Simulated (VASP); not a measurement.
**Ta2O5: single point with PBEsol**

Ta2O5:

```
Ta O
1.0
     3.84141    0.00000    0.00000
     0.00000    3.86272    0.00000
    -1.81894    0.00000    6.52896
Ta O
2 5
Cartesian
  1.0558 0.0000 5.1665
  0.9667 0.0000 1.3625
  1.0914 1.9314 5.2123
  0.9311 1.9314 1.3167
  -0.8547 0.0000 5.6843
  2.8771 0.0000 0.8447
  1.0112 0.0000 3.2645
```

```
Program                : VASP 6.6.1
Task                   : single point
Functional             : PBEsol
Potentials or basis    : VASP PAW PBE potentials, release 64 (Ta_pv, O)
Cutoff                 : 600 eV
k mesh                 : 6 × 6 × 4
Occupations            : gaussian, width 0.1 eV
Spin                   : no spin polarisation
Dipole correction      : no
Further INCAR settings : ALGO = Normal; EDIFF = 1e-06; NBANDS = 35
```

| Property | Result |
| --- | --- |
| Pressure | -0.5 GPa |
| Largest force | 0.160 eV/Å |
| Band gap on the k mesh | 2.13 eV (least direct gap 2.80 eV) |

Forces on the atoms (eV/Å):
```
Ta  -0.024  0.000  0.158
Ta   0.024  0.000 -0.158
O   -0.005  0.000 -0.006
O    0.005  0.000  0.006
O   -0.007  0.000  0.008
O    0.007  0.000 -0.008
O    0.000  0.000  0.000
```

Stress tensor (GPa, compression positive):
```
-0.71  0.00 -0.04
 0.00  0.12  0.00
-0.04  0.00 -0.80
```

Levels at points of the mesh, in eV from the valence-band top:
| k point | band 22 | band 23 | band 24 | band 25 | band 26 | band 27 | band 28 | band 29 | band 30 | band 31 |
| --- | --- | --- | --- | --- | --- | --- | --- | --- | --- | --- |
| (0.00, 0.00, 0.00) | -1.09 | -0.94 | -0.84 | -0.63 | -0.62 | 2.17 | 2.57 | 2.72 | 4.26 | 4.33 |
| (0.50, 0.00, 0.00) | -1.53 | -1.22 | -1.16 | -0.97 | -0.78 | 2.43 | 3.08 | 4.00 | 4.58 | 4.83 |
| (0.00, 0.50, 0.00) | -2.45 | -2.41 | -1.85 | -1.68 | -0.32 | 4.26 | 5.43 | 5.63 | 5.69 | 5.83 |
| (0.50, 0.50, 0.00) | -2.57 | -1.99 | -0.62 | -0.12 | -0.03 | 3.15 | 4.91 | 5.55 | 6.14 | 6.36 |
| (0.00, 0.00, 0.50) | -1.12 | -0.94 | -0.90 | -0.81 | -0.80 | 2.13 | 2.61 | 2.70 | 4.10 | 4.54 |
| (0.50, 0.00, 0.50) | -1.53 | -1.26 | -1.10 | -0.96 | -0.77 | 2.46 | 3.02 | 3.86 | 4.59 | 4.89 |
| (0.00, 0.50, 0.50) | -2.43 | -2.30 | -1.80 | -1.36 | -0.34 | 4.09 | 5.39 | 5.47 | 5.66 | 5.76 |
| (0.50, 0.50, 0.50) | -2.52 | -2.01 | -0.72 | -0.13 | 0.00 | 3.10 | 4.97 | 5.52 | 6.14 | 6.39 |

Wall time 4 min on 1 thread of Oxide Virtual Turin-like Processor, with other jobs on the host, peak memory 0.3 GiB.

Caveat: the PAW data sets were made with another functional, which shifts forces and pressure a little; spin-orbit coupling is left out, which moves the levels of the heavy elements. A k mesh can miss the band edges.
